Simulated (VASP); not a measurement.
# TiRh (Pm-3m) in VASP: single point with r2SCAN

Aim: the single point of TiRh with r2SCAN.

All numbers are computed with VASP 6.6.1; they aren't measurements. Logs are shortened: lines on timing, memory, paths and dates and some standing lists are left out, and cuts for length are marked.

### 1 The cell of the first run

Symmetry: Pm-3m, No. 221, cubic system. The conventional cell has a = 3.091 Å, b = 3.091 Å, c = 3.091 Å, α = 90.00°, β = 90.00°, γ = 90.00°. Within 3.5 Å of Ti (site symmetry m-3m) lie 8 Rh at 2.68 Å and 6 Ti at 3.09 Å. Within 3.5 Å of Rh (site symmetry m-3m) lie 8 Ti at 2.68 Å and 6 Rh at 3.09 Å.

### 2 Single point, r2SCAN

Input file POSCAR:

```
TiRh
1.0
    3.0914606359      0.0000000000      0.0000000000
    0.0000000000      3.0914606359      0.0000000000
    0.0000000000      0.0000000000      3.0914606359
Ti Rh
1 1
Direct
    0.5000000000      0.5000000000      0.5000000000
    0.0000000000      0.0000000000      0.0000000000
```

Input file INCAR.step1:

```
PREC     = Accurate       # precision mode
ENCUT    = 550            # plane-wave cutoff, eV
ISMEAR   = -1             # smearing method
SIGMA    = 0.1            # smearing width, eV
LREAL    = False          # projectors in reciprocal space
LASPH    = True           # aspherical terms in the spheres
NELM     = 120            # most SCF steps
NBANDS   = 20             # bands
GGA      = PE             # functional
ALGO     = Normal         # electronic algorithm
EDIFF    = 1E-5           # SCF threshold, eV
LWAVE    = True           # write WAVECAR
LCHARG   = False          # write CHGCAR
GGA_COMPAT= False
```

Input file INCAR.step2:

```
PREC     = Accurate       # precision mode
ENCUT    = 550            # plane-wave cutoff, eV
EDIFF    = 1E-6           # SCF threshold, eV
ISMEAR   = -1             # smearing method
SIGMA    = 0.1            # smearing width, eV
LREAL    = False          # projectors in reciprocal space
LASPH    = True           # aspherical terms in the spheres
NELM     = 120            # most SCF steps
ALGO     = Normal         # electronic algorithm
ISIF     = 2              # what is computed and relaxed
LWAVE    = False          # write WAVECAR
LCHARG   = True           # write CHGCAR
METAGGA  = R2SCAN         # meta-GGA
LMIXTAU  = True         
LELF     = True           # ELF
LVHAR    = True         
NBANDS   = 20             # bands
ISTART   = 1            
GGA_COMPAT= False
```

Input file KPOINTS:

```
Automatic mesh
0
Gamma
  16 16 16
```

Potentials or basis: VASP PAW PBE potentials, release 64 (Ti_sv, Rh_pv).

Started as:

```console
$ cat potpaw_PBE.64/Ti_sv/POTCAR potpaw_PBE.64/Rh_pv/POTCAR > POTCAR
$ cp INCAR.step1 INCAR
$ mpirun -np 1 vasp_std > vasp.out
$ cp INCAR.step2 INCAR
$ mpirun -np 1 vasp_std > vasp.out
```

OUTCAR:

```text
PREC = Accurate
   ENCUT = 550
   EDIFF = 1E-6
   ISMEAR = -1
   LREAL = False
   LASPH = True
   NELM = 120
   ISIF = 2
   METAGGA = R2SCAN
   ISTART = 1

 ion  position               nearest neighbor table
   1  0.500  0.500  0.500-   2 2.68   2 2.68   2 2.68   2 2.68   2 2.68   2 2.68   2 2.68   2 2.68

   2  0.000  0.000  0.000-   1 2.68   1 2.68   1 2.68   1 2.68   1 2.68   1 2.68   1 2.68   1 2.68

  LATTYP: Found a simple cubic cell.
 ALAT       =     3.0914606359

  Lattice vectors:

 A1 = (   3.0914606359,   0.0000000000,   0.0000000000)
 A2 = (   0.0000000000,   3.0914606359,   0.0000000000)
 A3 = (   0.0000000000,   0.0000000000,   3.0914606359)

Analysis of symmetry for initial positions (statically):
=====================================================================
 Subroutine PRICEL returns:
 Original cell was already a primitive cell.

 Routine SETGRP: Setting up the symmetry group for a
 simple cubic supercell.

 Subroutine GETGRP returns: Found 48 space group operations
 (whereof 48 operations were pure point group operations)
 out of a pool of 48 trial point group operations.

The static configuration has the point symmetry O_h .

Analysis of symmetry for dynamics (positions and initial velocities):
=====================================================================
 Subroutine PRICEL returns:
 Original cell was already a primitive cell.

 Routine SETGRP: Setting up the symmetry group for a
 simple cubic supercell.

 Subroutine GETGRP returns: Found 48 space group operations
 (whereof 48 operations were pure point group operations)
 out of a pool of 48 trial point group operations.

The dynamic configuration has the point symmetry O_h .

 Subroutine INISYM returns: Found 48 space group operations
 (whereof 48 operations are pure point group operations),
 and found     1 'primitive' translations

----------------------------------------------------------------------------------------

                                     Primitive cell

  volume of cell :      29.5455

  direct lattice vectors                    reciprocal lattice vectors
     3.091460636  0.000000000  0.000000000     0.323471691  0.000000000  0.000000000
     0.000000000  3.091460636  0.000000000     0.000000000  0.323471691  0.000000000
     0.000000000  0.000000000  3.091460636     0.000000000  0.000000000  0.323471691

  length of vectors
     3.091460636  3.091460636  3.091460636     0.323471691  0.323471691  0.323471691

  position of ions in fractional coordinates (direct lattice)
     0.500000000  0.500000000  0.500000000
     0.000000000  0.000000000  0.000000000

  ion indices of the primitive-cell ions
   primitive index   ion index
                 1           1
                 2           2

----------------------------------------------------------------------------------------

 KPOINTS: Automatic mesh

Automatic generation of k-mesh.
 Grid dimensions read from file:
 generate k-points for:   16   16   16

 Generating k-lattice:

  Cartesian coordinates                     Fractional coordinates (reciprocal lattice)
     0.020216981  0.000000000  0.000000000     0.062500000  0.000000000  0.000000000
     0.000000000  0.020216981  0.000000000     0.000000000  0.062500000  0.000000000
     0.000000000  0.000000000  0.020216981     0.000000000  0.000000000  0.062500000

  Length of vectors
     0.020216981  0.020216981  0.020216981

  Shift w.r.t. Gamma in fractional coordinates (k-lattice)
     0.000000000  0.000000000  0.000000000

 Subroutine IBZKPT returns following result:
 ===========================================

 Found    165 irreducible k-points:

 Following reciprocal coordinates:
            Coordinates               Weight
  0.000000  0.000000  0.000000      1.000000
  0.062500  0.000000  0.000000      6.000000
  0.125000  0.000000  0.000000      6.000000
  0.187500  0.000000  0.000000      6.000000
  0.250000  0.000000  0.000000      6.000000
  0.312500  0.000000  0.000000      6.000000
[... 16 lines left out ...]
  0.437500  0.125000  0.000000     24.000000
  0.500000  0.125000  0.000000     12.000000
 [... further k-points ...]
   k-points           NKPTS =    165   k-points in BZ     NKDIM =    165   number of bands    NBANDS=     20
   number of dos      NEDOS =    301   number of ions     NIONS =      2
   total plane-waves  NPLWV =  13824
   dimension x,y,z NGX =    24 NGY =   24 NGZ =   24
   dimension x,y,z NGXF=    48 NGYF=   48 NGZF=   48
   ions per type =               1   1
   NGX,Y,Z   is equivalent  to a cutoff of  12.91, 12.91, 12.91 a.u.
   NGXF,Y,Z  is equivalent  to a cutoff of  25.81, 25.81, 25.81 a.u.
 SYSTEM =  unknown system
   PREC   = accura    normal or accurate (medium, high low for compatibility)
   ISTART =      1    job   : 0-new  1-cont  2-samecut
   ICHARG =      0    charge: 1-file 2-atom 10-const
   ISPIN  =      1    spin polarized calculation?
   LNONCOLLINEAR =      F non collinear calculations
   LSORBIT =      F    spin-orbit coupling
   LASPH  =      T    aspherical Exc in radial PAW
   ENCUT  =  550.0 eV  40.42 Ry    6.36 a.u.   5.91  5.91  5.91*2*pi/ulx,y,z
   NELM   =    120;   NELMIN=  2; NELMDL=  0     # of ELM steps
   EDIFF  = 0.1E-05   stopping-criterion for ELM
   LREAL  =      F    real-space projection
   EDIFFG = 0.1E-04   stopping-criterion for IOM
   NSW    =      0    number of steps for IOM
   IBRION =     -1    ionic relax: 0-MD 1-quasi-New 2-CG
   NFREE  =      0    steps in history (QN), initial steepest desc. (CG)
   ISIF   =      2    stress and relaxation
   ISYM   =      2    0-nonsym 1-usesym 2-fastsym
   POTIM  = 0.5000    time-step for ionic-motion
   TEBEG  =    0.0;   TEEND  =   0.0 temperature during run
   PSTRESS=    0.0 pullay stress
   NELECT =      27.0000    total number of electrons
   NUPDOWN=      -1.0000    fix difference up-down
   EMIN   =  10.00;   EMAX   =-10.00  energy-range for DOS
   EFERMI =   0.00;   METHOD = LEGACY
   ISMEAR =    -1;   SIGMA  =   0.10  broadening in eV -4-tet -1-fermi 0-gaus
   EFERMI_NEDOS =   21; number of points for ismear=-14 and -15
   IALGO  =     38    algorithm
   IMIX   =      4    mixing-type and parameters
     AMIX     =   0.40;   BMIX     =  1.00
     AMIX_MAG =   1.60;   BMIX_MAG =  1.00
  volume/ion in A,a.u.               =      14.77        99.69
  Fermi-wavevector in a.u.,A,eV,Ry     =   1.588665  3.002142 34.339158  2.523857
  Thomas-Fermi vector in A             =   2.687634
   LORBIT       =      0    0 simple, 1 ext, 2 COOP (PROOUT), +10 PAW based schemes
   METAGGA = R2SCAN    functional components
   LHFCALC =     F    Hartree Fock is set to
   AEXX    =    0.0000 exact exchange contribution
   IVDW    =     0    specifies the selected vdW correction
   LEPSILON=     F    determine dielectric tensor
   LRPA    =     F    only Hartree local field effects (RPA)
 non-spin polarized calculation
  energy-cutoff  :      550.00
  volume of cell :       29.55
 maximum number of plane-waves:       912
 NGX is ok and might be reduce to    24
   NGX = 11   NGY = 11   NGZ = 11

 number of electron      27.0000016 magnetization

 Free energy of the ion-electron system (eV)
  ---------------------------------------------------
  ext. energy  EPLUGINS =         0.00000000
  ---------------------------------------------------
  free energy    TOTEN  =       -38.68680587 eV

  energy without entropy =      -38.60016878  energy(sigma->0) =      -38.64348733

 E-fermi :  11.0525     XC(G=0): -14.0266

 val. band max:       11.0491028708   @ k =   0.4375   0.3125   0.2500
 cond. band min:      11.0586418358   @ k =   0.4375   0.3125   0.0000
 fundamental gap:      0.0095389650
 Fermi energy:        11.0524637791

 k-point     1 :       0.0000    0.0000    0.0000
  band No.  band energies     occupation
      1     -48.9905      2.00000
      2     -37.3075      2.00000
      3     -37.3075      2.00000
      4     -37.3075      2.00000
      5     -24.0722      2.00000
      6     -24.0722      2.00000
[... 12 lines left out ...]
     19      20.0679      0.00000
     20      20.0679      0.00000

 k-point     2 :       0.0625    0.0000    0.0000
  band No.  band energies     occupation
      1     -48.9899      2.00000
      2     -37.3111      2.00000
      3     -37.3071      2.00000
      4     -37.3071      2.00000
      5     -24.0811      2.00000
      6     -24.0720      2.00000
[... 12 lines left out ...]
     19      19.7281      0.00000
     20      20.2927      0.00000

 k-point     3 :       0.1250    0.0000    0.0000
  band No.  band energies     occupation
      1     -48.9880      2.00000
      2     -37.3213      2.00000
      3     -37.3058      2.00000
      4     -37.3058      2.00000
      5     -24.1065      2.00000
      6     -24.0715      2.00000
[... 12 lines left out ...]
     19      18.8637      0.00000
     20      20.9136      0.00000

 k-point     4 :       0.1875    0.0000    0.0000
  band No.  band energies     occupation
      1     -48.9852      2.00000
      2     -37.3365      2.00000
      3     -37.3038      2.00000
      4     -37.3038      2.00000
      5     -24.1443      2.00000
      6     -24.0707      2.00000
[... 12 lines left out ...]
     19      17.7497      0.00000
     20      21.8225      0.00000

 k-point     5 :       0.2500    0.0000    0.0000
  band No.  band energies     occupation
      1     -48.9819      2.00000
      2     -37.3544      2.00000
      3     -37.3016      2.00000
      4     -37.3016      2.00000
      5     -24.1887      2.00000
      6     -24.0698      2.00000
[... 12 lines left out ...]
     19      16.6000      0.00000
     20      22.9235      0.00000
[... 353 lines left out ...]
      6     -24.0978      2.00000
[... 12 lines left out ...]
     19      15.9589      0.00000
     20      22.4204      0.00000

 k-point    22 :       0.3750    0.1250    0.0000
  band No.  band energies     occupation
      1     -48.9726      2.00000
      2     -37.3876      2.00000
      3     -37.3131      2.00000
      4     -37.2960      2.00000
      5     -24.2633      2.00000
      6     -24.0961      2.00000
[... 12 lines left out ...]
     19      15.0644      0.00000
     20      23.3683      0.00000

 k-point    23 :       0.4375    0.1250    0.0000
  band No.  band energies     occupation
      1     -48.9706      2.00000
      2     -37.3979      2.00000
      3     -37.3122      2.00000
      4     -37.2947      2.00000
      5     -24.2871      2.00000
      6     -24.0949      2.00000
[... 12 lines left out ...]
     19      14.5268      0.00000
     20      24.2375      0.00000

 k-point    24 :       0.5000    0.1250    0.0000
  band No.  band energies     occupation
      1     -48.9699      2.00000
      2     -37.4015      2.00000
      3     -37.3118      2.00000
      4     -37.2943      2.00000
      5     -24.2955      2.00000
      6     -24.0945      2.00000
[... 12 lines left out ...]
     19      14.3598      0.00000
     20      24.7910      0.00000

 [... further k-points ...]

------------------------ aborting loop because EDIFF is reached ----------------------------------------

  FORCE on cell =-STRESS in cart. coord.  units (eV):
  Direction    XX          YY          ZZ          XY          YZ          ZX
  --------------------------------------------------------------------------------------
  -------------------------------------------------------------------------------------
  Total        0.1690567      0.1690567      0.1690567      0.0000000      0.0000000      0.0000000
  in kB        9.1675161      9.1675161      9.1675161      0.0000000      0.0000000      0.0000000
  external PRESSURE =       9.1675161 kB  Pullay stress =       0.0000000 kB

 VOLUME and BASIS-vectors are now :
 -----------------------------------------------------------------------------
  energy-cutoff  :      550.00
  volume of cell :       29.55
      direct lattice vectors                 reciprocal lattice vectors
     3.091460636  0.000000000  0.000000000     0.323471691  0.000000000  0.000000000
     0.000000000  3.091460636  0.000000000     0.000000000  0.323471691  0.000000000
     0.000000000  0.000000000  3.091460636     0.000000000  0.000000000  0.323471691

 POSITION                                       TOTAL-FORCE (eV/Angst)
 -----------------------------------------------------------------------------------
      1.54573      1.54573      1.54573         0.000000      0.000000      0.000000
      0.00000      0.00000      0.00000         0.000000      0.000000      0.000000
 -----------------------------------------------------------------------------------
    total drift:                                0.000000      0.000000     -0.000000

  FREE ENERGIE OF THE ION-ELECTRON SYSTEM (eV)
  ---------------------------------------------------
  free  energy   TOTEN  =       -38.6868058728 eV

  energy  without entropy=      -38.6001687842  energy(sigma->0) =      -38.64348733
```

It took 2.5 min on 1 thread of Intel Xeon 8481C, shared host; peak memory 0.23 GiB.

What came out:

```
Free energy            : -38.6868 eV
Pressure               : 0.9 GPa
Band gap on the k mesh : zero (an odd number of electrons rules out a gap without spin polarisation)
```

Caveat: the PAW data sets were made with another functional, which shifts forces and pressure a little.
